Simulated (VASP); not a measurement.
# Ba2NF (P4/mmm) in VASP: a series of runs, part 2 of 3

VASP 6.6.1.

## (3) Relaxation of cell and atoms, PBE

Contents of INCAR:

```
SYSTEM = Ba2NF
PREC = Accurate
ENCUT = 600
EDIFF = 1E-6
ISMEAR = 1
SIGMA = 0.2
LREAL = .FALSE.
LASPH = .TRUE.
NELM = 100
ALGO = Fast
ISIF = 3
LWAVE = .FALSE.
LCHARG = .FALSE.
GGA = PE
IBRION = 2
NSW = 40
EDIFFG = -0.01
PSTRESS = 0
LMAXMIX = 4
```

Contents of KPOINTS:

```
regular mesh
0
G
  2 2 1
  0 0 0
```

Contents of POSCAR:

```
Ba2NF
1.0
    4.1081960000      0.0000000000      0.0000000000
    0.0000000000      4.1081960000      0.0000000000
    0.0000000000      0.0000000000      5.5987570000
Ba F N
2 1 1
Direct
    0.5000000000      0.5000000000      0.5000000000
    0.0000000000      0.0000000000      0.0000000000
    0.5000000000      0.5000000000      0.0000000000
    0.0000000000      0.0000000000      0.5000000000
```

Potentials or basis: VASP PAW PBE potentials, release 64 (Ba_sv, F, N).

Launch:

```console
$ cat potpaw_PBE.64/Ba_sv/POTCAR potpaw_PBE.64/F/POTCAR potpaw_PBE.64/N/POTCAR > POTCAR
$ mpirun -np 1 vasp_std > vasp.out
```

OUTCAR:

```text
SYSTEM = Ba2NF
   PREC = Accurate
   ENCUT = 600
   EDIFF = 1E-6
   ISMEAR = 1
   LREAL = .FALSE.
   LASPH = .TRUE.
   NELM = 100
   ISIF = 3
   GGA = PE
   IBRION = 2
   NSW = 40
   EDIFFG = -0.01
   PSTRESS = 0

 ion  position               nearest neighbor table
   1  0.500  0.500  0.500-   3 2.80   3 2.80   4 2.90   4 2.90   4 2.90   4 2.90   2 4.03   2 4.03
                             2 4.03   2 4.03   2 4.03   2 4.03   2 4.03   2 4.03
   2  0.000  0.000  0.000-   4 2.80   4 2.80   3 2.90   3 2.90   3 2.90   3 2.90   1 4.03   1 4.03
                             1 4.03   1 4.03   1 4.03   1 4.03   1 4.03   1 4.03
   3  0.500  0.500  0.000-   1 2.80   1 2.80   2 2.90   2 2.90   2 2.90   2 2.90
   4  0.000  0.000  0.500-   2 2.80   2 2.80   1 2.90   1 2.90   1 2.90   1 2.90

  LATTYP: Found a simple tetragonal cell.
 ALAT       =     4.1081960000
 C/A-ratio  =     1.3628261651

  Lattice vectors:

 A1 = (   4.1081960000,   0.0000000000,   0.0000000000)
 A2 = (   0.0000000000,   4.1081960000,   0.0000000000)
 A3 = (   0.0000000000,   0.0000000000,   5.5987570000)

Analysis of symmetry for initial positions (statically):
=====================================================================
 Subroutine PRICEL returns:
 Original cell was already a primitive cell.

 Routine SETGRP: Setting up the symmetry group for a
 simple tetragonal supercell.

 Subroutine GETGRP returns: Found 16 space group operations
 (whereof 16 operations were pure point group operations)
 out of a pool of 16 trial point group operations.

The static configuration has the point symmetry D_4h.

Analysis of symmetry for dynamics (positions and initial velocities):
=====================================================================
 Subroutine PRICEL returns:
 Original cell was already a primitive cell.

 Routine SETGRP: Setting up the symmetry group for a
 simple tetragonal supercell.

 Subroutine GETGRP returns: Found 16 space group operations
 (whereof 16 operations were pure point group operations)
 out of a pool of 16 trial point group operations.

The dynamic configuration has the point symmetry D_4h.

 Subroutine INISYM returns: Found 16 space group operations
 (whereof 16 operations are pure point group operations),
 and found     1 'primitive' translations

----------------------------------------------------------------------------------------

                                     Primitive cell

  volume of cell :      94.4918

  direct lattice vectors                    reciprocal lattice vectors
     4.108196000  0.000000000  0.000000000     0.243415845  0.000000000  0.000000000
     0.000000000  4.108196000  0.000000000     0.000000000  0.243415845  0.000000000
     0.000000000  0.000000000  5.598757000     0.000000000  0.000000000  0.178611074

  length of vectors
     4.108196000  4.108196000  5.598757000     0.243415845  0.243415845  0.178611074

  position of ions in fractional coordinates (direct lattice)
     0.500000000  0.500000000  0.500000000
     0.000000000  0.000000000  0.000000000
     0.500000000  0.500000000  0.000000000
     0.000000000  0.000000000  0.500000000

  ion indices of the primitive-cell ions
   primitive index   ion index
                 1           1
                 2           2
                 3           3
                 4           4

----------------------------------------------------------------------------------------

 KPOINTS: regular mesh

Automatic generation of k-mesh.
 Grid dimensions read from file:
 generate k-points for:    2    2    1

 Generating k-lattice:

  Cartesian coordinates                     Fractional coordinates (reciprocal lattice)
     0.121707922  0.000000000  0.000000000     0.500000000  0.000000000  0.000000000
     0.000000000  0.121707922  0.000000000     0.000000000  0.500000000  0.000000000
     0.000000000  0.000000000  0.178611074     0.000000000  0.000000000  1.000000000

  Length of vectors
     0.121707922  0.121707922  0.178611074

  Shift w.r.t. Gamma in fractional coordinates (k-lattice)
     0.000000000  0.000000000  0.000000000

 Subroutine IBZKPT returns following result:
 ===========================================

 Found      3 irreducible k-points:

 Following reciprocal coordinates:
            Coordinates               Weight
  0.000000  0.000000  0.000000      1.000000
  0.500000  0.000000  0.000000      2.000000
  0.500000  0.500000  0.000000      1.000000
   k-points           NKPTS =      3   k-points in BZ     NKDIM =      3   number of bands    NBANDS=     20
   number of dos      NEDOS =    301   number of ions     NIONS =      4
   total plane-waves  NPLWV =  62208
   dimension x,y,z NGX =    36 NGY =   36 NGZ =   48
   dimension x,y,z NGXF=    72 NGYF=   72 NGZF=   96
   ions per type =               2   1   1
   NGX,Y,Z   is equivalent  to a cutoff of  14.57, 14.57, 14.25 a.u.
   NGXF,Y,Z  is equivalent  to a cutoff of  29.14, 29.14, 28.51 a.u.
 SYSTEM =  Ba2NF
   PREC   = accura    normal or accurate (medium, high low for compatibility)
   ISTART =      0    job   : 0-new  1-cont  2-samecut
   ICHARG =      2    charge: 1-file 2-atom 10-const
   ISPIN  =      1    spin polarized calculation?
   LNONCOLLINEAR =      F non collinear calculations
   LSORBIT =      F    spin-orbit coupling
   LASPH  =      T    aspherical Exc in radial PAW
   ENCUT  =  600.0 eV  44.10 Ry    6.64 a.u.   8.21  8.21 11.18*2*pi/ulx,y,z
   NELM   =    100;   NELMIN=  2; NELMDL= -5     # of ELM steps
   EDIFF  = 0.1E-05   stopping-criterion for ELM
   LREAL  =      F    real-space projection
   EDIFFG = -.1E-01   stopping-criterion for IOM
   NSW    =     40    number of steps for IOM
   IBRION =      2    ionic relax: 0-MD 1-quasi-New 2-CG
   NFREE  =      1    steps in history (QN), initial steepest desc. (CG)
   ISIF   =      3    stress and relaxation
   ISYM   =      2    0-nonsym 1-usesym 2-fastsym
   POTIM  = 0.5000    time-step for ionic-motion
   TEBEG  =    0.0;   TEEND  =   0.0 temperature during run
   PSTRESS=    0.0 pullay stress
   NELECT =      32.0000    total number of electrons
   NUPDOWN=      -1.0000    fix difference up-down
   EMIN   =  10.00;   EMAX   =-10.00  energy-range for DOS
   EFERMI =   0.00;   METHOD = LEGACY
   ISMEAR =     1;   SIGMA  =   0.20  broadening in eV -4-tet -1-fermi 0-gaus
   EFERMI_NEDOS =   21; number of points for ismear=-14 and -15
   IALGO  =     68    algorithm
   IMIX   =      4    mixing-type and parameters
     AMIX     =   0.40;   BMIX     =  1.00
     AMIX_MAG =   1.60;   BMIX_MAG =  1.00
  volume/ion in A,a.u.               =      23.62       159.42
  Fermi-wavevector in a.u.,A,eV,Ry     =   1.141108  2.156382 17.716528  1.302128
  Thomas-Fermi vector in A             =   2.277809
   LORBIT       =      0    0 simple, 1 ext, 2 COOP (PROOUT), +10 PAW based schemes
   GGA     = PE    functional components
   LHFCALC =     F    Hartree Fock is set to
   AEXX    =    0.0000 exact exchange contribution
   IVDW    =     0    specifies the selected vdW correction
   LEPSILON=     F    determine dielectric tensor
   LRPA    =     F    only Hartree local field effects (RPA)
 conjugate gradient relaxation of ions
 non-spin polarized calculation
 RMM-DIIS sequential band-by-band and
 Methfessel and Paxton  Order N= 1 SIGMA  =   0.20
  energy-cutoff  :      600.00
  volume of cell :       94.49
 maximum number of plane-waves:      3171
 NGX is ok and might be reduce to    36
   NGX = 17   NGY = 17   NGZ = 23

--------------------------------------- Ionic step        1  -------------------------------------------

 number of electron      32.0000000 magnetization

 Free energy of the ion-electron system (eV)
  ---------------------------------------------------
  ext. energy  EPLUGINS =         0.00000000
  ---------------------------------------------------
  free energy    TOTEN  =       -17.41906548 eV

  energy without entropy =      -17.35847445  energy(sigma->0) =      -17.39886847

 E-fermi :   3.3654     XC(G=0):  -9.2309

 val. band max:        3.3476163217   @ k =   0.0000   0.0000   0.0000
 cond. band min:       3.4310973755   @ k =   0.5000   0.5000   0.0000
 fundamental gap:      0.0834810538
 Fermi energy:         3.3654461233

 k-point     1 :       0.0000    0.0000    0.0000
  band No.  band energies     occupation
      1     -25.0967      2.00000
      2     -23.8888      2.00000
      3     -21.1417      2.00000
      4     -10.5755      2.00000
      5     -10.2338      2.00000
      6     -10.2338      2.00000
[... 165 lines left out ...]
  FREE ENERGIE OF THE ION-ELECTRON SYSTEM (eV)
  ---------------------------------------------------
  free  energy   TOTEN  =       -18.5059393302 eV

  energy  without entropy=      -18.4371156576  energy(sigma->0) =      -18.48299811

[... ionic steps 4 to 7 ...]

--------------------------------------- Ionic step        8  -------------------------------------------

 number of electron      32.0000001 magnetization

------------------------ aborting loop because EDIFF is reached ----------------------------------------
[... 71 lines left out ...]
--------------------------------------- Ionic step       10  -------------------------------------------

 number of electron      32.0000005 magnetization

 Free energy of the ion-electron system (eV)
  ---------------------------------------------------
  ext. energy  EPLUGINS =         0.00000000
  ---------------------------------------------------
  free energy    TOTEN  =       -18.66364268 eV

  energy without entropy =      -18.64091724  energy(sigma->0) =      -18.65606753

 E-fermi :   2.9700     XC(G=0):  -8.7187

 val. band max:        2.9148347232   @ k =   0.0000   0.0000   0.0000
 cond. band min:       3.0672947816   @ k =   0.5000   0.5000   0.0000
 fundamental gap:      0.1524600584
 Fermi energy:         2.9700317640

 k-point     1 :       0.0000    0.0000    0.0000
  band No.  band energies     occupation
      1     -26.0728      2.00000
      2     -24.4023      2.00000
      3     -21.9388      2.00000
      4     -11.3391      2.00000
      5     -10.8532      2.00000
      6     -10.8532      2.00000
[... 89 lines left out ...]
  FREE ENERGIE OF THE ION-ELECTRON SYSTEM (eV)
  ---------------------------------------------------
  free  energy   TOTEN  =       -18.6636426799 eV

  energy  without entropy=      -18.6409172440  energy(sigma->0) =      -18.65606753

 reached required accuracy - stopping structural energy minimisation
```

It took 68 s on 1 thread of Intel Xeon 6975P-C (Granite Rapids), shared host; peak memory 0.24 GiB.

These settings aren't checked as converged (typed here: k = 2 × 2 × 1; ISMEAR = 1; SIGMA = 0.2; LMAXMIX = 4): the numbers below hold their error.

What came out:

```yaml
Free_energy: -18.6636 eV
Relaxed_volume: 26.30 Å³/atom
Relaxed_cell: a = 3.797 Å, b = 3.797 Å, c = 7.298 Å, α = 90.00°, β = 90.00°, γ = 90.00°
Space_group_after_relaxing_to_0.05_Å: P4/mmm (No. 123)
Energy_gained_by_relaxing: 311.1 meV/atom
Ionic_steps: 10
Pressure_after_relaxing: 0.0 GPa
Band_gap_on_the_k_mesh: none (metal or under the smearing width)
```

Caveat: the k mesh is coarse (spacing up to 1.12 Å⁻¹), so the values aren't converged.

(Part 2 of 3 ends here.)
